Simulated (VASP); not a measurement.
# PtAu in VASP: settings compared

Aim: see how the results for PtAu move with the level of theory and the settings. Levels: BEEF-vdW, PBE+dDsC, PBE, PBEsol. Tasks: relaxation of the atoms.

All numbers are computed with VASP 6.6.1; they aren't measurements. Logs are shortened: lines on timing, memory, paths and dates and some standing lists are left out, and cuts for length are marked.

## 1. Starting point

The cell holds a slab with vacuum, 6 atoms: a = 2.819 Å, b = 2.819 Å, c = 26.884 Å, α = 90.00°, β = 90.00°, γ = 120.00°.

## 2. Relaxation of the atoms, BEEF-vdW (the (0 0 1) slab of PtAu, cut from the database cell, not relaxed)

INCAR

```
SYSTEM = PtAu
PREC = Accurate
ENCUT = 520
EDIFF = 1E-7
ISMEAR = 0
SIGMA = 0.05
LREAL = .FALSE.
LASPH = .TRUE.
NELM = 80
ALGO = Normal
ISIF = 2
LWAVE = .FALSE.
LCHARG = .FALSE.
LDIPOL = .TRUE.
IDIPOL = 3
DIPOL = 0.5 0.5 0.500
GGA = BF
LUSE_VDW = .TRUE.
ZAB_VDW = -1.8867
IBRION = 2
NSW = 40
EDIFFG = -0.01
```

KPOINTS

```
regular mesh
0
G
  11 11 1
  0 0 0
```

POSCAR

```
PtAu
1.0
    2.8192956260      0.0000000000      0.0000000000
   -1.4096478130      2.4415816329      0.0000000000
    0.0000000000      0.0000000000     26.8835143118
Pt Au
3 3
Selective dynamics
Direct
    0.3333333333      0.6666666667      0.2789813829  F F F
    0.0000000000      0.0000000000      0.4557962766  F F F
    0.6666666667      0.3333333333      0.6326111703  T T T
    0.6666666667      0.3333333333      0.3673888297  F F F
    0.3333333333      0.6666666667      0.5442037234  T T T
    0.0000000000      0.0000000000      0.7210186171  T T T
```

Potentials or basis: VASP PAW PBE potentials, release 64 (Pt, Au).

The run is started by

```sh
> cat potpaw_PBE.64/Pt/POTCAR potpaw_PBE.64/Au/POTCAR > POTCAR
> mpirun -np 1 vasp_std > vasp.out
```

OUTCAR:

```text
SYSTEM = PtAu
   PREC = Accurate
   ENCUT = 520
   EDIFF = 1E-7
   ISMEAR = 0
   LREAL = .FALSE.
   LASPH = .TRUE.
   NELM = 80
   ISIF = 2
   GGA = BF
   IBRION = 2
   NSW = 40
   EDIFFG = -0.01

 ion  position               nearest neighbor table
   1  0.333  0.667  0.279-   4 2.88   4 2.88   4 2.88
   2  0.000  0.000  0.456-   5 2.88   5 2.88   5 2.88   4 2.88   4 2.88   4 2.88
   3  0.667  0.333  0.633-   6 2.88   6 2.88   6 2.88   5 2.88   5 2.88   5 2.88
   4  0.667  0.333  0.367-   1 2.88   1 2.88   1 2.88   2 2.88   2 2.88   2 2.88
   5  0.333  0.667  0.544-   2 2.88   2 2.88   2 2.88   3 2.88   3 2.88   3 2.88
   6  0.000  0.000  0.721-   3 2.88   3 2.88   3 2.88

  LATTYP: Found a hexagonal cell.
 ALAT       =     2.8192956260
 C/A-ratio  =     9.5355428724

  Lattice vectors:

 A1 = (   2.8192956260,   0.0000000000,   0.0000000000)
 A2 = (  -1.4096478130,   2.4415816329,   0.0000000000)
 A3 = (   0.0000000000,   0.0000000000,  26.8835143118)

Analysis of symmetry for initial positions (statically):
=====================================================================
 Subroutine PRICEL returns:
 Original cell was already a primitive cell.

 Routine SETGRP: Setting up the symmetry group for a
 hexagonal supercell.

 Subroutine GETGRP returns: Found  6 space group operations
 (whereof  6 operations were pure point group operations)
 out of a pool of 24 trial point group operations.

The static configuration has the point symmetry C_3v.

Analysis of symmetry for dynamics (positions and initial velocities):
=====================================================================
 Subroutine PRICEL returns:
 Original cell was already a primitive cell.

 Routine SETGRP: Setting up the symmetry group for a
 hexagonal supercell.

 Subroutine GETGRP returns: Found  6 space group operations
 (whereof  6 operations were pure point group operations)
 out of a pool of 24 trial point group operations.

The dynamic configuration has the point symmetry C_3v.

Analysis of constrained symmetry for selective dynamics:
=====================================================================
 Subroutine PRICEL returns:
 Original cell was already a primitive cell.

 Routine SETGRP: Setting up the symmetry group for a
 hexagonal supercell.

[... 125 lines left out ...]
  Fermi-wavevector in a.u.,A,eV,Ry     =   1.143113  2.160170 17.778823  1.306707
  Thomas-Fermi vector in A             =   2.279809
   LORBIT       =      0    0 simple, 1 ext, 2 COOP (PROOUT), +10 PAW based schemes
   GGA     = BF    functional components
   LHFCALC =     F    Hartree Fock is set to
   AEXX    =    0.0000 exact exchange contribution
   IVDW_NL    =     1    kernel type
   BPARAM     = 6.3000
   IVDW    =     0    specifies the selected vdW correction
   LEPSILON=     F    determine dielectric tensor
   LRPA    =     F    only Hartree local field effects (RPA)
 conjugate gradient relaxation of ions
 non-spin polarized calculation
 Gauss-broadening in eV      SIGMA  =   0.05
  energy-cutoff  :      520.00
  volume of cell :      185.05
 maximum number of plane-waves:      5011
 NGX is ok and might be reduce to    24
   NGX = 11   NGY = 11   NGZ = 99

--------------------------------------- Ionic step        1  -------------------------------------------

 number of electron      62.9999996 magnetization

 Free energy of the ion-electron system (eV)
  ---------------------------------------------------
  ext. energy  EPLUGINS =         0.00000000
  ---------------------------------------------------
  free energy    TOTEN  =        -8.97069488 eV

  energy without entropy =       -8.96251886  energy(sigma->0) =       -8.96660687

------------------------ aborting loop because EDIFF is reached ----------------------------------------

  FORCE on cell =-STRESS in cart. coord.  units (eV):
  Direction    XX          YY          ZZ          XY          YZ          ZX
  --------------------------------------------------------------------------------------
  -------------------------------------------------------------------------------------
  Total        2.8120612      2.8120612      3.9192621      0.0000000      0.0000000      0.0000000
  in kB       24.3465507     24.3465507     33.9325881      0.0000000      0.0000000      0.0000000
  external PRESSURE =      27.5418965 kB  Pullay stress =       0.0000000 kB
[... 109 lines left out ...]
  energy  without entropy=       -8.9792997493  energy(sigma->0) =       -8.98350362

Total vdW correction in eV:      8.9907709

 dipolmoment           0.000000      0.000000      0.002154 electrons x Angstroem

[... ionic steps 4 to 8 ...]

--------------------------------------- Ionic step        9  -------------------------------------------

 number of electron      62.9999995 magnetization

------------------------ aborting loop because EDIFF is reached ----------------------------------------
[... 79 lines left out ...]
--------------------------------------- Ionic step       11  -------------------------------------------

 number of electron      62.9999995 magnetization

 dipolmoment           0.000000      0.000000     -0.015794 electrons x Angstroem

 Free energy of the ion-electron system (eV)
  ---------------------------------------------------
  ext. energy  EPLUGINS =         0.00000000
  ---------------------------------------------------
  free energy    TOTEN  =        -9.01320189 eV

  energy without entropy =       -9.00433581  energy(sigma->0) =       -9.00876885

 E-fermi :   2.1343     XC(G=0):  -7.8148

 val. band max:        2.1254896073   @ k =   0.1818   0.1818   0.0000
 cond. band min:       2.1509193280   @ k =   0.4545   0.0909   0.0000
 fundamental gap:      0.0254297207
 Fermi energy:         2.1342710208

 k-point     1 :       0.0000    0.0000    0.0000
  band No.  band energies     occupation
      1      -6.6795      2.00000
      2      -6.0953      2.00000
      3      -5.3664      2.00000
      4      -4.6437      2.00000
      5      -4.3740      2.00000
      6      -4.3522      2.00000
[... 629 lines left out ...]
     36       7.2602      0.00000
     37       7.7487      0.00000

------------------------ aborting loop because EDIFF is reached ----------------------------------------

 vacuum level on the upper side and lower side of the slab       (xc-potential included)        -0.245         0.161

  FORCE on cell =-STRESS in cart. coord.  units (eV):
  Direction    XX          YY          ZZ          XY          YZ          ZX
  --------------------------------------------------------------------------------------
  -------------------------------------------------------------------------------------
  Total        1.4913914      1.4913914      1.3788663      0.0000000      0.0000000      0.0000000
  in kB       12.9123205     12.9123205     11.9380899      0.0000000      0.0000000      0.0000000
  external PRESSURE =      12.5875770 kB  Pullay stress =       0.0000000 kB
[... 25 lines left out ...]
  energy  without entropy=       -9.0043358063  energy(sigma->0) =       -9.00876885

Total vdW correction in eV:      9.0623532

 reached required accuracy - stopping structural energy minimisation

 vacuum level on the upper side and lower side of the slab         7.766         8.183
```

OSZICAR:

```text
N       E                     dE             d eps       ncg     rms          rms(c)
DAV:   1     0.452587735184E+03    0.45259E+03   -0.30291E+04  1184   0.152E+03
DAV:   2     0.121624222557E+02   -0.44043E+03   -0.41599E+03  1375   0.317E+02
DAV:   3    -0.900692119969E+01   -0.21169E+02   -0.19689E+02  1450   0.603E+01
[... 184 lines left out ...]
DAV:   3    -0.901320207593E+01    0.54385E-05   -0.93558E-06  1322   0.219E-02    0.527E-03
DAV:   4    -0.901320252632E+01   -0.45039E-06   -0.51060E-06  1332   0.168E-02    0.821E-03
DAV:   5    -0.901320189558E+01    0.63074E-06   -0.46376E-06  1296   0.148E-02    0.383E-03
DAV:   6    -0.901320320475E+01   -0.13092E-05   -0.37632E-06  1207   0.156E-02    0.147E-02
DAV:   7    -0.901320190383E+01    0.13009E-05   -0.32593E-06   901   0.145E-02    0.121E-03
DAV:   8    -0.901320188691E+01    0.16925E-07   -0.99102E-08   715   0.194E-03
  11 F= -.90132019E+01 E0= -.90087688E+01  d E =-.379737E-04
```

Run time: 55 min. Hardware: 1 thread of AMD EPYC 7R13 (Zen 3), shared host; peak memory 0.9 GiB.

What came out:

```yaml
Free_energy: -9.0132 eV
Energy_gained_by_relaxing: 7.1 meV/atom
Ionic_steps: 11
Band_gap_on_the_k_mesh: none (metal or under the smearing width)
```

Step by step:
```csv
step,energy change (eV),largest force (eV/Å),pressure (GPa)
1,0.0000,0.4653,2.75
2,-0.0095,0.3269,2.60
3,-0.0170,0.3192,2.33
4,-0.0227,0.3147,2.18
5,-0.0249,0.3129,2.03
6,-0.0308,0.3116,1.88
7,-0.0412,0.3073,1.47
8,-0.0424,0.3057,1.29
9,-0.0425,0.3057,1.27
10,-0.0425,0.3078,1.26
11,-0.0425,0.3075,1.26
```

Final structure:
```
Pt Au
1.0
     2.81930    0.00000    0.00000
    -1.40965    2.44158    0.00000
     0.00000    0.00000   26.88351
Pt Au
3 3
Cartesian
  0.0000 1.6277 7.5000
  0.0000 0.0000 12.2534
  1.4096 0.8139 17.1317
  1.4096 0.8139 9.8767
  0.0000 1.6277 14.6883
  0.0000 0.0000 19.6237
```

Levels at points of the mesh, in eV from the Fermi level:
```csv
k point,band 29,band 30,band 31,band 32,band 33,band 34,band 35,band 36
"(0.00, 0.00, 0.00)",-1.87,-0.59,-0.59,-0.36,-0.36,-0.16,-0.16,-0.12
```

Caveat: the PAW data sets were made with another functional, which shifts forces and pressure a little. The run has no spin-orbit coupling, so splittings on Au, Pt are missing.

## 3. Relaxation of the atoms, PBE+dDsC (the (0 0 1) slab of PtAu, cut from the database cell, not relaxed)

INCAR

```
PREC     = Accurate       # precision mode
ENCUT    = 520            # plane-wave cutoff, eV
EDIFF    = 1E-7           # SCF threshold, eV
ISMEAR   = 0              # smearing method
SIGMA    = 0.05           # smearing width, eV
LREAL    = False          # projectors in reciprocal space
LASPH    = True           # aspherical terms in the spheres
NELM     = 60             # most SCF steps
ALGO     = Normal         # electronic algorithm
ISIF     = 2              # what is computed and relaxed
LWAVE    = False          # write WAVECAR
LCHARG   = False          # write CHGCAR
LDIPOL   = True         
IDIPOL   = 3            
DIPOL    = 0.5 0.5 0.500
GGA      = PE             # functional
IVDW     = 4              # dispersion correction
IBRION   = 2              # ionic algorithm
NSW      = 60             # ionic steps
EDIFFG   = -0.01          # ionic threshold
```

KPOINTS

```
regular mesh
0
Gamma
  11 11 1
```

POSCAR is that of step 2.

Potentials or basis: VASP PAW PBE potentials, release 64 (Pt, Au).

The run is started by

```sh
> cat potpaw_PBE.64/Pt/POTCAR potpaw_PBE.64/Au/POTCAR > POTCAR
> mpirun -np 1 vasp_std > vasp.out
```

Run time: 38 min. Hardware: 1 thread of AMD EPYC 7R13 (Zen 3), shared host; peak memory 0.38 GiB.

Results (log left out):

```
Free energy                : -28.9541 eV
Energy gained by relaxing  : 0.4 meV/atom
Ionic steps                : 12
Band gap on the k mesh     : none (metal or under the smearing width)
Hirshfeld charges          : Pt -0.05, -0.06; Au +0.07, +0.02 e
Dispersion energy per atom : -0.344 eV
```

Step by step:
```csv
step,energy change (eV),largest force (eV/Å),pressure (GPa)
1,0.0000,0.1715,-1.83
2,-0.0022,0.0831,-1.87
3,-0.0027,0.0787,-1.88
4,-0.0033,0.0852,-1.90
5,-0.0035,0.0983,-1.94
6,-0.0035,0.0890,-1.91
7,-0.0038,0.0290,-1.92
8,-0.0038,0.0276,-1.91
9,-0.0038,0.0275,-1.91
10,-0.0037,0.0275,-1.90
11,-0.0033,0.0274,-1.87
12,-0.0023,0.0426,-1.81
```

Final structure:
```
Pt Au
1.0
     2.81930    0.00000    0.00000
    -1.40965    2.44158    0.00000
     0.00000    0.00000   26.88351
Pt Au
3 3
Direct
  0.33333 0.66667 0.27898
  0.00000 0.00000 0.45580
  0.66667 0.33333 0.63148
  0.66667 0.33333 0.36739
  0.33333 0.66667 0.54340
  0.00000 0.00000 0.72095
```

Levels at points of the mesh, in eV from the Fermi level:
| k point | band 29 | band 30 | band 31 | band 32 | band 33 | band 34 | band 35 | band 36 |
| --- | --- | --- | --- | --- | --- | --- | --- | --- |
| (0.00, 0.00, 0.00) | -1.88 | -0.62 | -0.62 | -0.32 | -0.32 | -0.12 | -0.12 | -0.11 |

The run has no spin-orbit coupling, so splittings on Au, Pt are missing.

## 4. Relaxation of the atoms, PBE

INCAR

```
SYSTEM = PtAu
  PREC = Accurate
  ENCUT = 520
  EDIFF = 1E-6
  ISMEAR = -1
  SIGMA = 0.05
  LREAL = .False.
  LASPH = .True.
  NELM = 60
  ALGO = Normal
  ISIF = 2
  LWAVE = .False.
  LCHARG = .False.
  LDIPOL = .True.
  IDIPOL = 3
  DIPOL = 0.5 0.5 0.500
  GGA = PE
  IBRION = 2
  NSW = 40
  EDIFFG = -0.02
```

KPOINTS

```
regular mesh
0
Gamma
  8 8 1
  0 0 0
```

POSCAR is that of step 3.

The run is started by

```sh
> cat potpaw_PBE.64/Pt/POTCAR potpaw_PBE.64/Au/POTCAR > POTCAR
> mpirun -np 1 vasp_std > vasp.out
```

Run time: 12 min. Hardware: 1 thread of Intel Xeon Platinum 8488C (Sapphire Rapids), shared host; peak memory 0.36 GiB.

Results (log left out):

```
Free energy               : -26.8607 eV
Energy gained by relaxing : 2.0 meV/atom
Ionic steps               : 10
Band gap on the k mesh    : none (metal or under the smearing width)
```

Step by step:
```tsv
step	energy change (eV)	largest force (eV/Å)	pressure (GPa)
1	0.0000	0.2849	0.22
2	-0.0042	0.1914	0.12
3	-0.0070	0.1329	-0.03
4	-0.0081	0.1327	-0.07
5	-0.0083	0.1326	-0.10
6	-0.0090	0.1321	-0.14
7	-0.0107	0.1309	-0.27
8	-0.0118	0.1454	-0.51
9	-0.0119	0.1294	-0.58
10	-0.0119	0.1345	-0.56
```

Final structure:
```
Pt Au
1.0
     2.81930    0.00000    0.00000
    -1.40965    2.44158    0.00000
     0.00000    0.00000   26.88351
Pt Au
3 3
Cartesian
  0.0000 1.6277 7.5000
  0.0000 0.0000 12.2534
  1.4096 0.8139 17.0552
  1.4096 0.8139 9.8767
  0.0000 1.6277 14.6454
  0.0000 0.0000 19.4984
```

Levels at points of the mesh, in eV from the Fermi level:
```
           k point  band 27  band 28  band 29  band 30  band 31  band 32  band 33  band 34  band 35  band 36
(0.00, 0.00, 0.00)    -1.97    -1.85    -1.85    -0.62    -0.62    -0.36    -0.36    -0.17    -0.17    -0.12
(0.50, 0.00, 0.00)    -0.28     0.54     0.58     0.60     0.65     1.58     2.05     2.21     2.54     2.87
```

Spin-orbit coupling is left out, which matters for the levels of Au, Pt.

## 5. Relaxation of the atoms, PBEsol

INCAR, as its differences from that of step 4:

```diff
@@ -16,3 +16,3 @@
   DIPOL = 0.5 0.5 0.500
-  GGA = PE
+  GGA = PS
   IBRION = 2
```

KPOINTS is that of step 4.

POSCAR is that of step 4.

The run is started by

```sh
> cat potpaw_PBE.64/Pt/POTCAR potpaw_PBE.64/Au/POTCAR > POTCAR
> mpirun -np 1 vasp_std > vasp.out
```

It took 11 min on 1 thread of Intel Xeon Platinum 8488C (Sapphire Rapids), shared host; peak memory 0.36 GiB.

The run converged. Its results:

```yaml
Free_energy: -31.2289 eV
Energy_gained_by_relaxing: 3.6 meV/atom
Ionic_steps: 10
Band_gap_on_the_k_mesh: none (metal or under the smearing width)
```

The path:
| step | energy change (eV) | largest force (eV/Å) | pressure (GPa) |
| --- | --- | --- | --- |
| 1 | 0.0000 | 0.2660 | -4.49 |
| 2 | -0.0019 | 0.2650 | -4.48 |
| 3 | -0.0070 | 0.2641 | -4.37 |
| 4 | -0.0137 | 0.2632 | -4.12 |
| 5 | -0.0125 | 0.4090 | -3.56 |
| 6 | -0.0157 | 0.2628 | -3.89 |
| 7 | -0.0184 | 0.2618 | -3.76 |
| 8 | -0.0206 | 0.3014 | -3.53 |
| 9 | -0.0207 | 0.3112 | -3.47 |
| 10 | -0.0215 | 0.2683 | -3.40 |

Final structure:
```cif
data_structure
_symmetry_space_group_name_H-M 'P 1'
_symmetry_Int_Tables_number 1
_cell_length_a 2.8193
_cell_length_b 2.8193
_cell_length_c 26.8835
_cell_angle_alpha 90.000
_cell_angle_beta 90.000
_cell_angle_gamma 120.000
_cell_volume 185.05
loop_
_atom_site_label
_atom_site_type_symbol
_atom_site_fract_x
_atom_site_fract_y
_atom_site_fract_z
_atom_site_occupancy
Pt1 Pt 0.33333 0.66667 0.27898 1
Pt2 Pt 0.00000 0.00000 0.45580 1
Pt3 Pt 0.66667 0.33333 0.62799 1
Au1 Au 0.66667 0.33333 0.36739 1
Au2 Au 0.33333 0.66667 0.54153 1
Au3 Au 0.00000 0.00000 0.71548 1
```

Levels at points of the mesh, in eV from the Fermi level:
```csv
k point,band 29,band 30,band 31,band 32,band 33,band 34
"(0.00, 0.00, 0.00)",-1.89,-0.69,-0.69,-0.34,-0.34,-0.15
"(0.50, 0.00, 0.00)",0.52,0.55,0.65,1.53,1.99,2.14
```

Caveat: the PAW data sets were made with another functional, which shifts forces and pressure a little. Spin-orbit coupling is left out, which matters for the levels of Au, Pt.

## 6. The runs side by side

```tsv
level	cell	k mesh	smearing	gap on the mesh (eV)
BEEF-vdW	atoms relaxed from: the (0 0 1) slab of PtAu, cut from the database cell, not relaxed	11 × 11 × 1	gaussian 0.05 eV	none
PBE+dDsC	atoms relaxed from: the (0 0 1) slab of PtAu, cut from the database cell, not relaxed	11 × 11 × 1	gaussian 0.05 eV	none
PBE	atoms relaxed	8 × 8 × 1	fermi-dirac 0.05 eV	none
PBEsol	atoms relaxed	8 × 8 × 1	fermi-dirac 0.05 eV	none
```

Alike in all rows: task relaxation of the atoms; potentials or basis VASP PAW PBE potentials, release 64 (Pt, Au); no spin polarisation; cutoff (eV) 520.

Caveats: the PAW data sets were made with another functional, which shifts forces and pressure a little (some runs).

Total energies depend on the potentials used, so only differences within one code and one set of settings carry meaning.
